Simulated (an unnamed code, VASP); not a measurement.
# Cross-check of FeP between VASP and the unnamed code, part 3 of 3

One calculation is typed for both programs; each brings its own data sets and cutoff. How far apart do they land?

VASP 6.6.1 and the unnamed code.

So far. Step 5 (VASP: single point, r2SCAN): The run ends at a pressure of -4.60 GPa, with forces up to 0.27 eV/Å. Step 6 (unnamed code: single point, r2SCAN): The run ends at a pressure of -4.42 GPa, with forces up to 0.27 eV/Å.

## 8. The unnamed code: single point, PBEsol, DFT+U

Level of this step: the unnamed code beside VASP: Kohn-Sham DFT, plane waves, PBEsol, DFT+U (unnamed code).

With cell and atoms fixed, the geometry can't cause a difference; cores, projectors, grids and the points listed under the comparison can.

File input.yaml:

```yaml
crystal:
  lattice:
    - [5.187, 0.0, 0.0]
    - [0.0, 3.093, 0.0]
    - [0.0, 0.0, 5.793]
  atoms:
    - { symbol: Fe, position: [0.495, 0.75, 0.3], spin: 3.0 }
    - { symbol: Fe, position: [0.505, 0.25, 0.7], spin: -3.0 }
    - { symbol: Fe, position: [0.005, 0.25, 0.8], spin: 3.0 }
    - { symbol: Fe, position: [0.995, 0.75, 0.2], spin: -3.0 }
    - { symbol: P, position: [0.31, 0.75, 0.93] }
    - { symbol: P, position: [0.69, 0.25, 0.07] }
    - { symbol: P, position: [0.19, 0.25, 0.43] }
    - { symbol: P, position: [0.81, 0.75, 0.57] }
hamiltonian:
  xc: pbesol
  pseudopotentials: { kind: paw }
  hubbard: { sites: [{ species: Fe, l: d, u_eff: 2.0 }] }
magnetization:
  spin_polarized: true
kpoints:
  mp_grid: { grid: [6, 10, 6] }
scf:
  occupations: { method: methfessel_paxton, width: 0.15 }
  n_extra_bands: 14
output:
  forces: true
  stress: true
  eigenvalues: true
  write_density: true
  write_potential: true
  elf: true
  volumetric_format: npy
```

Launch:

```console
$ dft run input.yaml --threads 4 --pin off --max-ram 9216MiB --backend cpu --events-out ev --progress --plain --runs-dir out
```

Numbers of over 12 decimals in the logs are rounded to 6 here.

What it wrote:

```text
Fe: projections on atomic orbitals take those of the free atom [Ne] 3s2 3p6 3d6 4s2, of charge +0.00 (hamiltonian.pseudopotentials.projection_atoms); the dataset's partial waves leave at most 1.1e-6 of an orbital's norm unspanned inside its sphere
[...]
k-point 1 ↑: bands = [... 38 lower, 15.0714, 15.2156, 15.4154, 15.5198, 16.0595, 17.0406, 17.8691, 17.8777, ... 10 higher]
  k-point 2 ↑: bands = [... 38 lower, 15.0003, 15.2641, 15.3857, 15.3913, 16.7808, 17.1864, 17.6419, 18.0680, ... 10 higher]
  k-point 95 ↓: bands = [... 38 lower, 15.2349, 15.2349, 15.5307, 15.5307, 17.2526, 17.2526, 18.0274, 18.0274, ... 10 higher]
Occupation matrices written to <dir>
[key lines of the parts left out:]
SCF converged after 25 iterations
Magnetization: -0.0000 μB (42.0000 up, 42.0000 down)
Free energy (F): -20754.157334 eV
Fermi energy:    15.979149 eV
P = ⅓ Tr σ = -8.3197 GPa (-83.197 kbar)
```

Run time: 81 s. Hardware: 4 threads of Arm Neoverse V2, shared host; peak memory 1.1 GiB; 5.3 min of CPU time.

The run ends at a pressure of -8.32 GPa, with forces up to 0.23 eV/Å.

## 9. VASP: single point, PBEsol, DFT+U

The same cell, functional, mesh and smearing now go to VASP, with its own data sets and cutoff.

File INCAR:

```
SYSTEM = FeP
PREC = Accurate
ENCUT = 400
EDIFF = 1E-06
NELM = 150
ISMEAR = 1
SIGMA = 0.15
LREAL = .FALSE.
ALGO = Normal
GGA = PS
NBANDS = 38
ISPIN = 2
MAGMOM = 3 -3 3 -3 0 0 0 0
LDAU = .TRUE.
LDAUTYPE = 2
LDAUL = 2 -1
LDAUU = 2 0
LDAUJ = 0 0
LDAUPRINT = 1
LASPH = .TRUE.
LMAXMIX = 4
LORBIT = 11
LWAVE = .FALSE.
LCHARG = .FALSE.
KPAR = 4
```

File POSCAR:

```
FeP
1.0
    5.1870000000      0.0000000000      0.0000000000
    0.0000000000      3.0930000000      0.0000000000
    0.0000000000      0.0000000000      5.7930000000
Fe P
4 4
Direct
    0.4950000000      0.7500000000      0.3000000000
    0.5050000000      0.2500000000      0.7000000000
    0.0050000000      0.2500000000      0.8000000000
    0.9950000000      0.7500000000      0.2000000000
    0.3100000000      0.7500000000      0.9300000000
    0.6900000000      0.2500000000      0.0700000000
    0.1900000000      0.2500000000      0.4300000000
    0.8100000000      0.7500000000      0.5700000000
```

File KPOINTS:

```
Automatic mesh
0
Gamma
6 10 6
0 0 0
```

PAW data sets: Fe and P (PBE family, release 64).

Launch:

```console
$ mpirun -np 4 vasp_std
```

What it wrote:

```text
[banner, memory and clock lines left out]
running    4 mpi-ranks, on    1 nodes
[...]
[... a notice as in an earlier step ...]

 LDA part: xc-table for (Slater+PW92), standard interpolation
 POSCAR, INCAR and KPOINTS ok, starting setup
[...]
entering main loop
       N       E                     dE             d eps       ncg     rms          rms(c)
DAV:   1     0.374069625249E+03    0.37407E+03   -0.18173E+04 14592   0.125E+03
DAV:   2    -0.238505991660E+02   -0.39792E+03   -0.37889E+03 14592   0.333E+02
DAV:   3    -0.602567942464E+02   -0.36406E+02   -0.34439E+02 17046   0.117E+02
DAV:   4    -0.622714330195E+02   -0.20146E+01   -0.19888E+01 19738   0.268E+01
[...]
DAV:  14    -0.565191472554E+02   -0.75175E-04   -0.16474E-04 26146   0.120E-01    0.242E-02
DAV:  15    -0.565191563859E+02   -0.91305E-05   -0.36052E-05 19200   0.486E-02    0.103E-02
DAV:  16    -0.565191571925E+02   -0.80658E-06   -0.35064E-06 14818   0.225E-02
   1 F= -.56519157E+02 E0= -.56519900E+02  d E =0.222809E-02  mag=    -0.0000
```

Parts of OUTCAR (step 9):

```text
  Total       -4.6246392     -5.5934136     -6.0437608      0.0000000      0.0000000      0.0000000
  in kB      -79.7239382    -96.4245938   -104.1881083      0.0000000      0.0000000      0.0000000
  external PRESSURE =     -93.4455468 kB  Pullay stress =       0.0000000 kB

 POSITION                                       TOTAL-FORCE (eV/Angst)
 -----------------------------------------------------------------------------------
      2.56756      2.31975      1.73790         0.138783     -0.000000     -0.117566
      2.61944      0.77325      4.05510        -0.138783      0.000000      0.117566
      0.02594      0.77325      4.63440        -0.138783      0.000000     -0.117566
      5.16106      2.31975      1.15860         0.138783      0.000000      0.117566
      1.60797      2.31975      5.38749        -0.199230     -0.000000      0.109917
      3.57903      0.77325      0.40551         0.199230     -0.000000     -0.109917
      0.98553      0.77325      2.49099         0.199230     -0.000000      0.109917
      4.20147      2.31975      3.30201        -0.199230     -0.000000     -0.109917
 -----------------------------------------------------------------------------------
    total drift:                                0.000000     -0.000000     -0.000000

  FREE ENERGIE OF THE ION-ELECTRON SYSTEM (eV)
  ---------------------------------------------------
  free  energy   TOTEN  =       -56.5191571925 eV

  energy  without entropy=      -56.5213852795  energy(sigma->0) =      -56.51989989

 magnetization (x)
# of ion       s       p       d       tot
------------------------------------------
    1        0.015   0.018   1.324   1.358
    2       -0.015  -0.018  -1.324  -1.358
    3        0.015   0.018   1.324   1.358
    4       -0.015  -0.018  -1.324  -1.358
    5        0.004  -0.001   0.000   0.004
    6       -0.004   0.001   0.000  -0.004
    7        0.004  -0.001   0.000   0.004
    8       -0.004   0.001   0.000  -0.004
--------------------------------------------------
tot          0.000   0.000   0.000   0.000

[... 2 parts as in an earlier step ...]

[... 1 further part left out ...]
[key lines of the parts left out:]
E-fermi :   8.9470
```

A U on the itinerant d states of such a compound is hard to justify; it moves the bands at the Fermi level and favours large moments.

## 10. Comparison

What differs besides the data sets and the points named for the pairs above, as far as they apply: U acts on the PAW sphere in VASP and on atomic orbitals in the unnamed code, so only states and trends compare. Total energies have different zeros and are not compared.

Compared:

```tsv
quantity	unnamed code	VASP	difference
pressure (GPa)	-8.32	-9.34	+1.02
moment on Fe1 (μB)	1.26	1.36	-0.10
moment on Fe2 (μB)	-1.26	-1.36	+0.10
moment on Fe3 (μB)	1.26	1.36	-0.10
moment on Fe4 (μB)	-1.26	-1.36	+0.10
```

Forces (eV/Å; atoms numbered as in POSCAR):

```tsv
atom	unnamed code x, y, z	VASP x, y, z
Fe1	0.149, 0.000, -0.177	0.139, 0.000, -0.118
Fe2	-0.149, 0.000, 0.177	-0.139, 0.000, 0.118
Fe3	-0.149, 0.000, -0.177	-0.139, 0.000, -0.118
Fe4	0.149, 0.000, 0.177	0.139, 0.000, 0.118
P5	-0.127, 0.000, 0.115	-0.199, 0.000, 0.110
P6	0.127, 0.000, -0.115	0.199, 0.000, -0.110
P7	0.127, 0.000, 0.115	0.199, 0.000, 0.110
P8	-0.127, 0.000, -0.115	-0.199, 0.000, -0.110
```

The forces differ by 38 meV/Å r.m.s., which is 32.3 % of the r.m.s. force of 0.12 eV/Å (both taken over all components). The unnamed code's pressure holds a Pulay correction of 0.08 GPa; VASP's holds none.

## 11. Results

```json
{"r.m.s. force difference (single point, PBEsol)": "7.8 meV/Å", "r.m.s. force difference (single point, r2SCAN)": "4.2 meV/Å", "difference in moment on Fe1 (single point, PBEsol, DFT+U)": "-0.10 μB"}
```

In words: The r.m.s. force difference is 7.8 meV/Å (single point, PBEsol), within the 12 meV/Å picked in this series as the mark of a large difference. 1 further run on this material is not shown. How closely two codes agree says nothing of how well the functional describes the real material.

[Lines on the potential files, build, host, timing and source positions are cut from VASP's logs without a mark.]

[Logs are printed without paths, hosts, clocks, repeated set-up lines and the standing remarks that a program may print on its own settings, such as how far it seeks lower states.]

[Hosts, paths, dates, database ids (printed as entryN), source tags and the programs' standing remarks are cut or masked in the printed files.]
